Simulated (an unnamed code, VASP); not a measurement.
# MoPO5: VASP beside the unnamed code

One calculation is typed for both programs; each brings its own data sets. How far apart do they land? The cell is taken from a series of runs on this material, whose earlier steps may have relaxed, scaled, displaced or heated it; both programs get it as it stands.

Calculated with the unnamed code; plane waves, with VASP 6.6.1 beside it; PBE with D4.

## 1. The structure

Symmetry: P4/n, No. 85, tetragonal system. The conventional cell has a = 6.206 Å, b = 6.206 Å, c = 4.214 Å, α = 90.00°, β = 90.00°, γ = 90.00°. Mo has 5 O at 1.68 to 1.98 Å nearest. Nearest to P lie 4 O at 1.53 Å. O has 1 P at 1.53 Å and 1 Mo at 1.98 Å nearest. Nearest to O lie 1 Mo at 1.68 Å. Farther neighbours and most contacts between anions are not listed.

## 2. The unnamed code: relaxation of cell and atoms, PBE with D4

The unnamed code runs on its default PAW (the set named soft_2) files.

The relaxed volume is the usual yardstick between codes: in a stiff, nearly cubic crystal its relative difference is about their pressure difference at one cell divided by the bulk modulus.

Input file input.yaml:

```yaml
crystal:
  lattice:
    - [6.20613052, 0.0, 0.0]
    - [0.0, 6.20613052, 0.0]
    - [0.0, 0.0, 4.21419894]
  atoms:
    - { symbol: Mo, position: [0.0, 0.5, 0.80537264], spin: 1.0 }
    - { symbol: Mo, position: [0.5, 0.0, 0.19462736], spin: -1.0 }
    - { symbol: P, position: [0.5, 0.5, 0.5] }
    - { symbol: P, position: [0.0, 0.0, 0.5] }
    - { symbol: O, position: [0.69291318, 0.55586234, 0.70942399] }
    - { symbol: O, position: [0.05586234, 0.80708682, 0.70942399] }
    - { symbol: O, position: [0.94413766, 0.19291318, 0.70942399] }
    - { symbol: O, position: [0.30708682, 0.44413766, 0.70942399] }
    - { symbol: O, position: [0.5, 0.0, 0.79686134] }
    - { symbol: O, position: [0.0, 0.5, 0.20313866] }
    - { symbol: O, position: [0.19291318, 0.05586234, 0.29057601] }
    - { symbol: O, position: [0.55586234, 0.30708682, 0.29057601] }
    - { symbol: O, position: [0.44413766, 0.69291318, 0.29057601] }
    - { symbol: O, position: [0.80708682, 0.94413766, 0.29057601] }
kpoints:
  mp_grid: { grid: [4, 4, 6] }
hamiltonian:
  xc: pbe
  dispersion: d4
scf:
  occupations: { method: gaussian, width: 0.02 }
output:
  forces: true
  stress: true
  eigenvalues: true
  populations: true
magnetization:
  spin_polarized: true
relax:
  adjacent_minimum: "off"
  f_tol: 0.005
  max_steps: 60
  cell: { stress_tol: 0.03 }
```

Command:

```console
$ dft run input.yaml --threads 4 --pin off --max-ram 16384MiB --backend cpu --events-out ev --progress --plain --runs-dir out
```

Numbers of over 12 decimals in the logs are rounded to 6 here.

Log:

```text
Engine: dft, aarch64-unknown-linux-gnu
Pseudopotentials: kind: paw
Pseudopotential: Mo, paw, valence charge 14, recommended cutoff 420 eV (normal), Mo.paw
Pseudopotential: P, paw, valence charge 5, recommended cutoff 420 eV (normal), P.paw
Pseudopotential: O, paw, valence charge 6, recommended cutoff 420 eV (normal), O.paw
Functional definition: PBE
  parameter kappa = 0.804
  parameter beta = 0.066725
  exchange = pbe_x(kappa = kappa, mu = beta*pi^2/3)
  correlation = pbe_c(beta = beta)
Crystal: 14 atoms, lattice volume = 162.314 Å³
Basis set: ecut = 420 eV, 3179 PW (Γ), exchange–correlation on 90×90×60 points (8 copies of the dense FFT grid, shifted against one another)
Bands: 64, of which v1, the nominal top of the filled ones, is band 49 counted from 1 (48 counted from 0)
Symmetry: 4 space group operations
Space group: P4 (ITA 75), of the structure as read, at distance tolerance 5.5e-5 Å
Magnetic group: BNS 85.62 (UNI 722), of the structure as read, at distance tolerance 5.5e-5 Å
k-points: 24 of 96 (time reversal used)
Non-local potential: Mo, projectors of the file, l = 0: 3, l = 1: 2, l = 2: 2, l = 3: 1
Non-local potential: P, projectors of the file, l = 0: 2, l = 1: 2, l = 2: 2
Non-local potential: O, projectors of the file, l = 0: 2, l = 1: 2, l = 2: 1
PAW form: soft (Blöchl's): semilocal exchange-correlation on the pseudo side does not see the compensation charge
PAW one-centre angular grid: Mo, 590 points (default); XC on 64 Gauss nodes
PAW one-centre angular grid: P, 110 points (default); XC on 64 Gauss nodes
PAW one-centre angular grid: O, 110 points (default); XC on 64 Gauss nodes
Initial density: superposition of atomic densities (chi_scale 0.1, normalization cell, long waves kept (reshape's long-wave potential 0.01 eV rms))
Starting moments: Σ|m| = 2 μB on 2 of 14 sites
Starting magnetic order: antiferromagnet; an inversion exchanges its spin sublattices: spin-degenerate at every k-point
Initial wavefunctions: pseudopotential atomic-orbital guess
Functional: x = pbe(κ = 0.804, μ = 0.219515), c = pbe(β = 0.066725)
SCF iter   1: F=—  HF=-17112.153348 eV  |F-HF|=—  |Δ(HF+E_count)|=         —  Δρ=7.23e-2 (↑7.23e-2 ↓7.23e-2)  dr2=3.17e1  dr2_m=3.66e-1  M=0.000 μB ∫|m|=2.114 μB  β_m=0.30  ethr=3.10e-3  ⟨swp⟩=7.6  Hψ=13653  notcnv=0  defer=111
Mixer restart at iter 1: flushing history
preconditioner: auto → Resta (q_TF=auto, 2.508 Å⁻¹)  ε∞=4.1  [insulator: Δε(μ)=0.821 eV  Ē_g=14.957 eV  σ=0.020 eV  W_gap=1.00  n_scr=38 (ndim 8)  ℏωp=26.4 eV  f_vac=0.000  D(μ)=0.00/eV (n_scr^D=0)  ε∞_Penn≈4.1]
spin=Collinear: Resta preconditioning applied to the charge; magnetization (m = ρ↑ − ρ↓) channel mixes plain (no charge-response kernel on spin).
SCF iter   2: F=—  HF=-17105.830753 eV  |F-HF|=—  |Δ(HF+E_count)|=    6.32e0  Δρ=3.63e-2 (↑3.63e-2 ↓3.63e-2)  dr2=7.10e0  dr2_m=1.94e-1  M=0.000 μB ∫|m|=2.127 μB  β_m=0.42  ethr=3.10e-3  ⟨swp⟩=3.0  Hψ=6264  notcnv=0  defer=296
SCF iter   3: F=—  HF=-17104.040794 eV  |F-HF|=—  |Δ(HF+E_count)|=    1.79e0  Δρ=1.52e-2 (↑1.52e-2 ↓1.52e-2)  dr2=4.83e-1  dr2_m=3.54e-2  M=0.000 μB ∫|m|=2.144 μB  β_m=0.65  ethr=3.10e-3  ⟨swp⟩=3.0  Hψ=5873  notcnv=0  defer=288
SCF iter   4: F=—  HF=-17104.113322 eV  |F-HF|=—  |Δ(HF+E_count)|=   7.25e-2  Δρ=4.90e-3 (↑4.90e-3 ↓4.90e-3)  dr2=1.37e-1  dr2_m=1.37e-3  M=0.000 μB ∫|m|=2.169 μB  β_m=0.59  ethr=4.93e-4  ⟨swp⟩=4.0  Hψ=6463  notcnv=0  defer=288
SCF iter   5: F=—  HF=-17104.105249 eV  |F-HF|=—  |Δ(HF+E_count)|=         —  Δρ=1.51e-3 (↑1.51e-3 ↓1.51e-3)  dr2=1.12e-2  dr2_m=5.27e-5  M=0.000 μB ∫|m|=2.165 μB  β_m=0.59  ethr=1.40e-4  ⟨swp⟩=2.6  Hψ=5191  notcnv=0  defer=288
Mixer restart at iter 5: flushing history
SCF iter   6: F=—  HF=-17104.107309 eV  |F-HF|=—  |Δ(HF+E_count)|=   2.06e-3  Δρ=9.17e-4 (↑9.17e-4 ↓9.17e-4)  dr2=5.60e-3  dr2_m=2.29e-5  M=0.000 μB ∫|m|=2.170 μB  β_m=0.55  ethr=1.14e-5  ⟨swp⟩=2.6  Hψ=5436  notcnv=0  defer=288
SCF iter   7: F=—  HF=-17104.107555 eV  |F-HF|=—  |Δ(HF+E_count)|=   2.46e-4  Δρ=4.71e-4 (↑4.71e-4 ↓4.70e-4)  dr2=1.20e-3  dr2_m=7.85e-6  M=0.000 μB ∫|m|=2.167 μB  β_m=0.71  ethr=5.71e-6  ⟨swp⟩=2.0  Hψ=5083  notcnv=0  defer=288
SCF iter   8: F=—  HF=-17104.108501 eV  |F-HF|=—  |Δ(HF+E_count)|=   9.47e-4  Δρ=1.45e-4 (↑1.45e-4 ↓1.45e-4)  dr2=1.39e-4  dr2_m=4.65e-7  M=0.000 μB ∫|m|=2.168 μB  β_m=0.78  ethr=1.23e-6  ⟨swp⟩=2.0  Hψ=4360  notcnv=0  defer=288
SCF iter   9: F=—  HF=-17104.108631 eV  |F-HF|=—  |Δ(HF+E_count)|=   1.30e-4  Δρ=4.66e-5 (↑4.65e-5 ↓4.66e-5)  dr2=9.60e-6  dr2_m=9.95e-9  M=0.000 μB ∫|m|=2.168 μB  β_m=0.69  ethr=1.42e-7  ⟨swp⟩=2.0  Hψ=4686  notcnv=0  defer=288
SCF iter  10: F=—  HF=-17104.107424 eV  |F-HF|=—  |Δ(HF+E_count)|=   1.21e-3  Δρ=1.08e-5 (↑1.08e-5 ↓1.08e-5)  dr2=4.30e-7  dr2_m=4.11e-9  M=0.000 μB ∫|m|=2.168 μB  β_m=0.84  ethr=9.80e-9  ⟨swp⟩=2.0  Hψ=5525  notcnv=0  defer=288
[...]
SCF iter   4: F=—  HF=-17104.165530 eV  |F-HF|=—  |Δ(HF+E_count)|=   1.57e-6  Δρ=1.32e-7 (↑1.32e-7 ↓1.25e-7)  dr2=6.53e-11  dr2_m=1.31e-12  M=0.000 μB ∫|m|=2.185 μB  β_m=0.68  ethr=1.00e-12  ⟨swp⟩=2.6  Hψ=5496  notcnv=0
SCF iter   5: F=—  HF=-17104.165530 eV  |F-HF|=—  |Δ(HF+E_count)|=  2.18e-10  Δρ=6.40e-8 (↑6.40e-8 ↓6.24e-8)  dr2=2.77e-11  dr2_m=3.84e-13  M=0.000 μB ∫|m|=2.185 μB  β_m=0.84  ethr=1.00e-12  ⟨swp⟩=1.2  Hψ=3084  notcnv=0
SCF iter   6: F=-17104.165530 eV  HF=-17104.165530 eV  |F-HF|=3.64e-11  |Δ(HF+E_count)|=  5.09e-11  Δρ=7.43e-8 (↑7.43e-8 ↓6.83e-8)  dr2=4.07e-11  dr2_m=1.05e-13  M=0.000 μB ∫|m|=2.185 μB  ethr=1.00e-12  ⟨swp⟩=4.9  Hψ=11897  notcnv=0
SCF 15 converged in 6 iterations: F = -17104.165530 eV  dr2 = 4.07e-11
relax step  15: F+E_penalty+E_count = -17104.16553026 eV  Δ(F+E_penalty+E_count) = -6.042e-4 eV  max|allowed force component| = 1.700e-3 eV/Å  Δτ_max = 0.0000 Å  P = +0.005 GPa  Ω = 165.308 Å³  stress off target by 1.38e-2 GPa  SCF on the basis re-selected at this cell (its energy is not comparable with the rows above)  (6 SCF iters)
basis re-selected at this cell: Δ(F+E_penalty+E_count) = -6.042e-4 eV, ΔP = +0.002 GPa vs the last step (what re-selecting the basis moved, of the pressure what is left beyond the Pulay correction that the steps carried, after the strain that the cell walked since its last selection, with what the two solves' SCF thresholds leave and, on support functions, any second-order correction that the steps lacked; it is no m [...]
SCF converged after 6 iterations
Magnetization: 0.0000 μB (49.0000 up, 49.0000 down)
Absolute magnetization: 2.1930 μB (∫|ρ↑−ρ↓|, with the PAW one-centre terms)
Spin contamination: 0.9858 ħ² per cell (⟨S²⟩ above its minimum at these occupations)
Per-site moments (μB) at R_I (Å): [(0.379111, 0.695407), (-0.379111, 0.695407), (3.1388871109870125e-8, 0.636282), (3.138887107602065e-8, 0.636282), (0.018450, 0.636282), (0.018450, 0.636282), (0.018450, 0.636282), (0.018450, 0.636282), (0.043584, 0.695407), (-0.043584, 0.695407), (-0.018450, 0.636282), (-0.018450, 0.636282), (-0.018450, 0.636282), (-0.018450, 0.636282)]
Free energy (F): -17104.165530 eV
Harris-Foulkes:  -17104.165530 eV  (|F-HF|=3.64e-11)
Internal energy: -17104.165530 eV  (E = F + TS)
E sigma→0 (E₀):  -17104.165530 eV
Fermi energy:    8.607782 eV
--- Per-component energies (eV) ---
  E_band       = -644.006728
  E_kinetic    = 2795.640029
  E_local      = -6860.903266  (includes V_loc(G=0)·N_el)
  E_nonlocal   = 824.354835
  E_hartree    = 2388.864327
  E_xc         = -1226.327746
  E_vxc        = -1518.662097  (∫ρ·V_xc dr)
  E_paw        = -9123.933302  (= ΣΔE_a)
  E_vpaw       = -662.189818  (= ΣTr[D̂ρ^β])
  E_aug_tail   = 0.024821  (compensation charges beyond the density's cutoff)
  E_ewald      = -5898.984205
  E_disp       = -2.901023  (pairwise vdW)
  E_smearing   = -0.000000  (= −TS)
  E_closure    = -0.000000  (closes the sum)
  Σ components = -17104.165530   (vs F -17104.165530, Δ=0.00e0)
--- Forces (eV/Å), atoms counted from 1 ---
  atom   1  Mo     0.00000000    -0.00000000    -0.00045667
  atom   2  Mo    -0.00000000     0.00000000     0.00046338
  atom   3  P      0.00000000    -0.00000000    -0.00000605
  atom   4  P     -0.00000000     0.00000000    -0.00000605
  atom   5  O      0.00169217     0.00007692     0.00031009
  atom   6  O      0.00007692    -0.00169217     0.00031009
  atom   7  O     -0.00007692     0.00169217     0.00031009
  atom   8  O     -0.00169217    -0.00007692     0.00031009
  atom   9  O     -0.00000000     0.00000000     0.00012207
  atom  10  O      0.00000000     0.00000000    -0.00007036
  atom  11  O      0.00169959     0.00008958    -0.00032058
  atom  12  O      0.00008958    -0.00169959    -0.00032058
  atom  13  O     -0.00008958     0.00169959    -0.00032058
  atom  14  O     -0.00169959    -0.00008958    -0.00032058
  max |Σ_I F_I| component: 4.34e-6 eV/Å
--- Stress (GPa, compression-positive) ---
        0.000715      -0.000006       0.000000
        0.000006       0.000715       0.000000
        0.000000       0.000000       0.013766
  P = ⅓ Tr σ = 0.0051 GPa (0.051 kbar)
--- Band table (eV; the first three rows and the last of 48) ---
  k-point 0 ↑: bands = [... 45 lower, 5.1095, 5.1095, 5.5777, 7.9917, 9.2219, 9.5309, 9.5309, 9.8261, ... 11 higher]
  k-point 1 ↑: bands = [... 45 lower, 5.2170, 5.2357, 5.5432, 7.9837, 9.2274, 9.6092, 9.6334, 9.9197, ... 11 higher]
  k-point 2 ↑: bands = [... 45 lower, 5.4355, 5.4515, 5.4520, 7.9684, 9.2396, 9.8120, 9.8352, 10.1380, ... 11 higher]
  k-point 23 ↓: bands = [... 45 lower, 5.0977, 5.5817, 5.6312, 8.0822, 9.2649, 9.6201, 9.6201, 10.0571, ... 11 higher]
--- Relaxed structure (12 steps of the walk, 12 accepted, 3 SCFs on fresh bases) ---
  F+E_penalty+E_count = -17104.16553026 eV   max|allowed force component| = 1.700e-3 eV/Å   (the final SCF, on the basis selected at the relaxed cell)
  cell:  # Å, volume = 165.3080 Å³
    - [6.213802, 0, 0]
    - [0, 6.213802, 0]
    - [0, 0, 4.281335]
  atoms:
    - { symbol: Mo, position: [0, 0.5, 0.804905] }
    - { symbol: Mo, position: [0.5, 0, 0.195094] }
    - { symbol: P, position: [0.5, 0.5, 0.500000] }
    - { symbol: P, position: [0, 0, 0.500000] }
    - { symbol: O, position: [0.693402, 0.558489, 0.709305] }
    - { symbol: O, position: [0.058489, 0.806598, 0.709305] }
    - { symbol: O, position: [0.941511, 0.193402, 0.709305] }
    - { symbol: O, position: [0.306598, 0.441511, 0.709305] }
    - { symbol: O, position: [0.5, 0, 0.801330] }
    - { symbol: O, position: [0, 0.5, 0.198669] }
    - { symbol: O, position: [0.193402, 0.058488, 0.290696] }
    - { symbol: O, position: [0.558488, 0.306598, 0.290696] }
    - { symbol: O, position: [0.441512, 0.693402, 0.290696] }
    - { symbol: O, position: [0.806598, 0.941512, 0.290696] }
--- Löwdin populations: 14 sites ---
  site symbol       q [e]    m [muB]
     0     Mo     12.4140     0.8206
     1     Mo     12.4140    -0.8206
     2      P      2.8040     0.0000
     3      P      2.8040     0.0000
     4      O      6.7175     0.0309
     5      O      6.7175     0.0309
     6      O      6.7175     0.0309
     7      O      6.7175     0.0309
     8      O      6.3844     0.0586
     9      O      6.3844    -0.0586
    10      O      6.7175    -0.0309
    11      O      6.7175    -0.0309
    12      O      6.7175    -0.0309
    13      O      6.7175    -0.0309
  spilling = 0.010770 (of n_electrons = 98.000000)
```

Elapsed: 3.9 min, on 4 threads of Arm Neoverse V2, shared host; peak memory 0.78 GiB.

(Continued in part 2 of 2.)

[Lines on the potential files, build, host, timing and source positions are cut from VASP's logs without a mark.]

[Logs are printed without paths, hosts, clocks, repeated set-up lines and the standing remarks that a program may print on its own settings, such as how far it seeks lower states.]

[Hosts, paths, dates, database ids (printed as entryN), source tags and the programs' standing remarks are cut or masked in the printed files.]

[VASP runs that did not converge can be left out without a line of their own.]
